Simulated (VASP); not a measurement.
# VPt (P1) in VASP: reference runs

Aim: a first look at VPt with PBE, on the cell as given.

All numbers are computed with VASP 6.6.1; they aren't measurements. Logs are shortened: lines on timing, memory, paths and dates and some standing lists are left out, and cuts for length are marked.

## (1) The cell of the first run

The typed cell holds 2 atoms: a = 2.694 Å, b = 2.694 Å, c = 3.880 Å, α = 90.00°, β = 90.00°, γ = 90.00°.

## (2) Single point, PBE, collinear spin, ferromagnetic start (all atoms moved at random, sigma 0.4 Å a component)

INCAR

```
  PREC = Accurate
  ENCUT = 520
  EDIFF = 1E-7
  ISMEAR = -1
  SIGMA = 0.05
  LREAL = F
  LASPH = T
  NELM = 100
  ALGO = Normal
  ISIF = 2
  LWAVE = F
  LCHARG = T
  ISPIN = 2
  MAGMOM = 2 0
  LORBIT = 11
  LMAXMIX = 4
  GGA = PE
  LELF = T
  LVHAR = T
  NBANDS = 22
```

KPOINTS

```
Automatic mesh
0
Gamma
  10 10 7
```

POSCAR

```
VPt
1.0
    2.6940768400      0.0000000000      0.0000000000
    0.0000000000      2.6940768400      0.0000000000
    0.0000000000      0.0000000000      3.8800000000
V Pt
1 1
Direct
    0.6607274800      0.6595860800      0.4875634300
    0.8392725200      0.8404139200      0.0124365700
```

Potentials or basis: VASP PAW PBE potentials, release 64 (V_sv, Pt).

Started as:

```sh
cat potpaw_PBE.64/V_sv/POTCAR potpaw_PBE.64/Pt/POTCAR > POTCAR
mpirun -np 1 vasp_std > vasp.out
```

OUTCAR:

```text
PREC = Accurate
   ENCUT = 520
   EDIFF = 1E-7
   ISMEAR = -1
   LREAL = F
   LASPH = T
   NELM = 100
   ISIF = 2
   ISPIN = 2
   LORBIT = 11
   GGA = PE

 ion  position               nearest neighbor table
   1  0.661  0.660  0.488-   2 1.97   2 2.15   2 2.92   2 2.92   2 3.04   2 3.05
   2  0.839  0.840  0.012-   1 1.97   1 2.15   1 2.92   1 2.92   1 3.04   1 3.05

  LATTYP: Found a simple tetragonal cell.
 ALAT       =     2.6940768400
 C/A-ratio  =     1.4401964867

  Lattice vectors:

 A1 = (   2.6940768400,   0.0000000000,   0.0000000000)
 A2 = (   0.0000000000,   2.6940768400,   0.0000000000)
 A3 = (   0.0000000000,   0.0000000000,   3.8800000000)

Analysis of symmetry for initial positions (statically):
=====================================================================
 Subroutine PRICEL returns:
 Original cell was already a primitive cell.

 Routine SETGRP: Setting up the symmetry group for a
 simple tetragonal supercell.

 Subroutine GETGRP returns: Found  1 space group operations
 (whereof  1 operations were pure point group operations)
 out of a pool of 16 trial point group operations.

The static configuration has the point symmetry C_1 .

Analysis of symmetry for dynamics (positions and initial velocities):
=====================================================================
 Subroutine PRICEL returns:
 Original cell was already a primitive cell.

 Routine SETGRP: Setting up the symmetry group for a
 simple tetragonal supercell.

 Subroutine GETGRP returns: Found  1 space group operations
 (whereof  1 operations were pure point group operations)
 out of a pool of 16 trial point group operations.

The dynamic configuration has the point symmetry C_1 .

Analysis of structural, dynamic, and magnetic symmetry:
=====================================================================
 Subroutine PRICEL returns:
 Original cell was already a primitive cell.

 Routine SETGRP: Setting up the symmetry group for a
 simple tetragonal supercell.

 Subroutine GETGRP returns: Found  1 space group operations
 (whereof  1 operations were pure point group operations)
 out of a pool of 16 trial point group operations.

The overall configuration has the point symmetry C_1 .

 Subroutine INISYM returns: Found  1 space group operations
 (whereof  1 operations are pure point group operations),
 and found     1 'primitive' translations

----------------------------------------------------------------------------------------

                                     Primitive cell

  volume of cell :      28.1612

  direct lattice vectors                    reciprocal lattice vectors
     2.694076840  0.000000000  0.000000000     0.371184662  0.000000000  0.000000000
     0.000000000  2.694076840  0.000000000     0.000000000  0.371184662  0.000000000
     0.000000000  0.000000000  3.880000000     0.000000000  0.000000000  0.257731959

  length of vectors
     2.694076840  2.694076840  3.880000000     0.371184662  0.371184662  0.257731959

  position of ions in fractional coordinates (direct lattice)
     0.660727480  0.659586080  0.487563430
     0.839272520  0.840413920  0.012436570

  ion indices of the primitive-cell ions
   primitive index   ion index
                 1           1
                 2           2

----------------------------------------------------------------------------------------

 KPOINTS: Automatic mesh

Automatic generation of k-mesh.
 Grid dimensions read from file:
 generate k-points for:   10   10    7

 Generating k-lattice:

  Cartesian coordinates                     Fractional coordinates (reciprocal lattice)
     0.037118466  0.000000000  0.000000000     0.100000000  0.000000000  0.000000000
     0.000000000  0.037118466  0.000000000     0.000000000  0.100000000  0.000000000
     0.000000000  0.000000000  0.036818851     0.000000000  0.000000000  0.142857143

  Length of vectors
     0.037118466  0.037118466  0.036818851

  Shift w.r.t. Gamma in fractional coordinates (k-lattice)
     0.000000000  0.000000000  0.000000000

 Subroutine IBZKPT returns following result:
 ===========================================

 Found    352 irreducible k-points:

 Following reciprocal coordinates:
            Coordinates               Weight
  0.000000  0.000000  0.000000      1.000000
  0.100000  0.000000  0.000000      2.000000
  0.000000  0.100000  0.000000      2.000000
  0.200000  0.000000  0.000000      2.000000
  0.000000  0.200000  0.000000      2.000000
  0.300000  0.000000  0.000000      2.000000
[... 16 lines left out ...]
 -0.100000  0.400000  0.000000      2.000000
 -0.400000  0.100000  0.000000      2.000000
 [... further k-points ...]
   k-points           NKPTS =    352   k-points in BZ     NKDIM =    352   number of bands    NBANDS=     22
   number of dos      NEDOS =    301   number of ions     NIONS =      2
   total plane-waves  NPLWV =  12000
   dimension x,y,z NGX =    20 NGY =   20 NGZ =   30
   dimension x,y,z NGXF=    40 NGYF=   40 NGZF=   60
   ions per type =               1   1
   NGX,Y,Z   is equivalent  to a cutoff of  12.34, 12.34, 12.85 a.u.
   NGXF,Y,Z  is equivalent  to a cutoff of  24.68, 24.68, 25.71 a.u.
 SYSTEM =  unknown system
   PREC   = accura    normal or accurate (medium, high low for compatibility)
   ISTART =      0    job   : 0-new  1-cont  2-samecut
   ICHARG =      2    charge: 1-file 2-atom 10-const
   ISPIN  =      2    spin polarized calculation?
   LNONCOLLINEAR =      F non collinear calculations
   LSORBIT =      F    spin-orbit coupling
   LASPH  =      T    aspherical Exc in radial PAW
   ENCUT  =  520.0 eV  38.22 Ry    6.18 a.u.   5.01  5.01  7.21*2*pi/ulx,y,z
   NELM   =    100;   NELMIN=  2; NELMDL= -5     # of ELM steps
   EDIFF  = 0.1E-06   stopping-criterion for ELM
   LREAL  =      F    real-space projection
   EDIFFG = 0.1E-05   stopping-criterion for IOM
   NSW    =      0    number of steps for IOM
   IBRION =     -1    ionic relax: 0-MD 1-quasi-New 2-CG
   NFREE  =      0    steps in history (QN), initial steepest desc. (CG)
   ISIF   =      2    stress and relaxation
   ISYM   =      2    0-nonsym 1-usesym 2-fastsym
   POTIM  = 0.5000    time-step for ionic-motion
   TEBEG  =    0.0;   TEEND  =   0.0 temperature during run
   PSTRESS=    0.0 pullay stress
   NELECT =      23.0000    total number of electrons
   NUPDOWN=      -1.0000    fix difference up-down
   EMIN   =  10.00;   EMAX   =-10.00  energy-range for DOS
   EFERMI =   0.00;   METHOD = LEGACY
   ISMEAR =    -1;   SIGMA  =   0.05  broadening in eV -4-tet -1-fermi 0-gaus
   EFERMI_NEDOS =   21; number of points for ismear=-14 and -15
   IALGO  =     38    algorithm
   IMIX   =      4    mixing-type and parameters
     AMIX     =   0.40;   BMIX     =  1.00
     AMIX_MAG =   1.60;   BMIX_MAG =  1.00
  volume/ion in A,a.u.               =      14.08        95.02
  Fermi-wavevector in a.u.,A,eV,Ry     =   1.530266  2.891783 31.860947  2.341714
  Thomas-Fermi vector in A             =   2.637772
   LORBIT       =     11    0 simple, 1 ext, 2 COOP (PROOUT), +10 PAW based schemes
   GGA     = PE    functional components
   LHFCALC =     F    Hartree Fock is set to
   AEXX    =    0.0000 exact exchange contribution
   IVDW    =     0    specifies the selected vdW correction
   LEPSILON=     F    determine dielectric tensor
   LRPA    =     F    only Hartree local field effects (RPA)
 spin polarized calculation
  energy-cutoff  :      520.00
  volume of cell :       28.16
 maximum number of plane-waves:       776
   NGX = 11   NGY = 11   NGZ = 15

 number of electron      23.0000012 magnetization      -0.0001349

 number of electron      23.0000012 magnetization       0.0000950

 Free energy of the ion-electron system (eV)
  ---------------------------------------------------
  ext. energy  EPLUGINS =         0.00000000
  ---------------------------------------------------
  free energy    TOTEN  =       -11.94375769 eV

  energy without entropy =      -11.92962885  energy(sigma->0) =      -11.93669327

 E-fermi :  11.6855     XC(G=0): -13.0845

 val. band max:       11.6698840998   @ k =   0.0000   0.4000   0.0000
 cond. band min:      11.6860642600   @ k =  -0.4000  -0.4000   0.4286
 fundamental gap:      0.0161801601
 Fermi energy:        11.6854573583

 spin component 1

 k-point     1 :       0.0000    0.0000    0.0000
  band No.  band energies     occupation
      1     -52.7825      1.00000
      2     -27.0477      1.00000
      3     -26.3164      1.00000
      4     -26.2692      1.00000
      5       2.1010      1.00000
      6       4.7167      1.00000
[... 14 lines left out ...]
     21      29.7471      0.00000
     22      30.2062      0.00000

 k-point     2 :       0.1000    0.0000    0.0000
  band No.  band energies     occupation
      1     -52.7770      1.00000
      2     -27.0446      1.00000
      3     -26.3462      1.00000
      4     -26.2801      1.00000
      5       2.3808      1.00000
      6       4.8764      1.00000
[... 14 lines left out ...]
     21      30.2603      0.00000
     22      31.2239      0.00000

 k-point     3 :       0.0000    0.1000    0.0000
  band No.  band energies     occupation
      1     -52.7770      1.00000
      2     -27.0446      1.00000
      3     -26.3477      1.00000
      4     -26.2786      1.00000
      5       2.3812      1.00000
      6       4.8743      1.00000
[... 14 lines left out ...]
     21      30.2636      0.00000
     22      31.2067      0.00000
[... 476 lines left out ...]
 k-point    23 :      -0.1000    0.4000    0.0000
  band No.  band energies     occupation
      1     -52.7253      1.00000
      2     -27.0188      1.00000
      3     -26.6989      1.00000
      4     -26.2967      1.00000
      5       4.5710      1.00000
      6       4.8441      1.00000
[... 14 lines left out ...]
     21      28.4393      0.00000
     22      29.6307      0.00000

 k-point    24 :      -0.4000    0.1000    0.0000
  band No.  band energies     occupation
      1     -52.7253      1.00000
      2     -27.0184      1.00000
      3     -26.6968      1.00000
      4     -26.2988      1.00000
      5       4.5605      1.00000
      6       4.8352      1.00000
[... 14 lines left out ...]
     21      28.4505      0.00000
     22      29.6557      0.00000

 [... further k-points ...]

 spin component 2

 k-point     1 :       0.0000    0.0000    0.0000
  band No.  band energies     occupation
      1     -52.7824      1.00000
      2     -27.0476      1.00000
      3     -26.3163      1.00000
      4     -26.2691      1.00000
      5       2.1010      1.00000
      6       4.7167      1.00000
[... 14 lines left out ...]
     21      29.7472      0.00000
     22      30.2063      0.00000

 k-point     2 :       0.1000    0.0000    0.0000
  band No.  band energies     occupation
      1     -52.7769      1.00000
      2     -27.0445      1.00000
      3     -26.3461      1.00000
      4     -26.2800      1.00000
      5       2.3808      1.00000
      6       4.8764      1.00000
[... 14 lines left out ...]
     21      30.2603      0.00000
     22      31.2240      0.00000

 k-point     3 :       0.0000    0.1000    0.0000
  band No.  band energies     occupation
      1     -52.7769      1.00000
      2     -27.0446      1.00000
      3     -26.3476      1.00000
      4     -26.2785      1.00000
      5       2.3812      1.00000
      6       4.8743      1.00000
[... 14 lines left out ...]
     21      30.2636      0.00000
     22      31.2068      0.00000
[... 476 lines left out ...]
 k-point    23 :      -0.1000    0.4000    0.0000
  band No.  band energies     occupation
      1     -52.7252      1.00000
      2     -27.0188      1.00000
      3     -26.6988      1.00000
      4     -26.2966      1.00000
      5       4.5710      1.00000
      6       4.8441      1.00000
[... 14 lines left out ...]
     21      28.4394      0.00000
     22      29.6307      0.00000

 k-point    24 :      -0.4000    0.1000    0.0000
  band No.  band energies     occupation
      1     -52.7252      1.00000
      2     -27.0183      1.00000
      3     -26.6967      1.00000
      4     -26.2987      1.00000
      5       4.5605      1.00000
      6       4.8353      1.00000
[... 14 lines left out ...]
     21      28.4506      0.00000
     22      29.6557      0.00000

 [... further k-points ...]

------------------------ aborting loop because EDIFF is reached ----------------------------------------

  FORCE on cell =-STRESS in cart. coord.  units (eV):
  Direction    XX          YY          ZZ          XY          YZ          ZX
  --------------------------------------------------------------------------------------
  -------------------------------------------------------------------------------------
  Total        4.2808623      4.3588708     30.8171779      1.5002849     -1.9841724     -1.9556819
  in kB      243.5511333    247.9892740   1753.2819659     85.3557196   -112.8855347   -111.2646285
  external PRESSURE =     748.2741244 kB  Pullay stress =       0.0000000 kB

 VOLUME and BASIS-vectors are now :
 -----------------------------------------------------------------------------
  energy-cutoff  :      520.00
  volume of cell :       28.16
      direct lattice vectors                 reciprocal lattice vectors
     2.694076840  0.000000000  0.000000000     0.371184662  0.000000000  0.000000000
     0.000000000  2.694076840  0.000000000     0.000000000  0.371184662  0.000000000
     0.000000000  0.000000000  3.880000000     0.000000000  0.000000000  0.257731959

 POSITION                                       TOTAL-FORCE (eV/Angst)
 -----------------------------------------------------------------------------------
      1.78005      1.77698      1.89175        -4.526973     -4.556825      5.398538
      2.26106      2.26414      0.04825         4.526973      4.556825     -5.398538
 -----------------------------------------------------------------------------------
    total drift:                                0.000241      0.000317     -0.000414

  FREE ENERGIE OF THE ION-ELECTRON SYSTEM (eV)
  ---------------------------------------------------
  free  energy   TOTEN  =       -11.9437576931 eV

  energy  without entropy=      -11.9296288534  energy(sigma->0) =      -11.93669327

 total charge

# of ion       s       p       d       tot
------------------------------------------
    1        2.386   6.290   3.480  12.155
    2        0.862   0.770   8.320   9.952
--------------------------------------------------
tot          3.248   7.060  11.799  22.107

 magnetization (x)

# of ion       s       p       d       tot
------------------------------------------
    1        0.000   0.000   0.000   0.000
    2        0.000   0.000   0.000   0.000
--------------------------------------------------
tot          0.000   0.000   0.000   0.000
```

It took 3.4 min on 1 thread of Intel Xeon Platinum 8488C (Sapphire Rapids), shared host; peak memory 0.42 GiB.

Results:

| Property | Result |
| --- | --- |
| Free energy | -11.9438 eV |
| Pressure | 74.8 GPa |
| Largest force | 8.391 eV/Å |
| Band gap on the k mesh | none (metal or under the smearing width) |
| Net moment | 0.00 μB per cell |
| Valence electrons inside the program's atomic spheres | V 12.15; Pt 9.95 |

Forces in eV/Å, atoms in the order of the input:
```
V   -4.527 -4.557  5.399
Pt   4.527  4.557 -5.399
```

Stress tensor (GPa, compression positive):
```
 24.36   8.54 -11.13
  8.54  24.80 -11.29
-11.13 -11.29 175.33
```

Caveat: the pressure on the cell as given is tens of GPa; forces of over 1 eV/Å show positions far from the minimum, so gaps and moduli don't describe the material at rest. The run has no spin-orbit coupling, so splittings on Pt are missing.
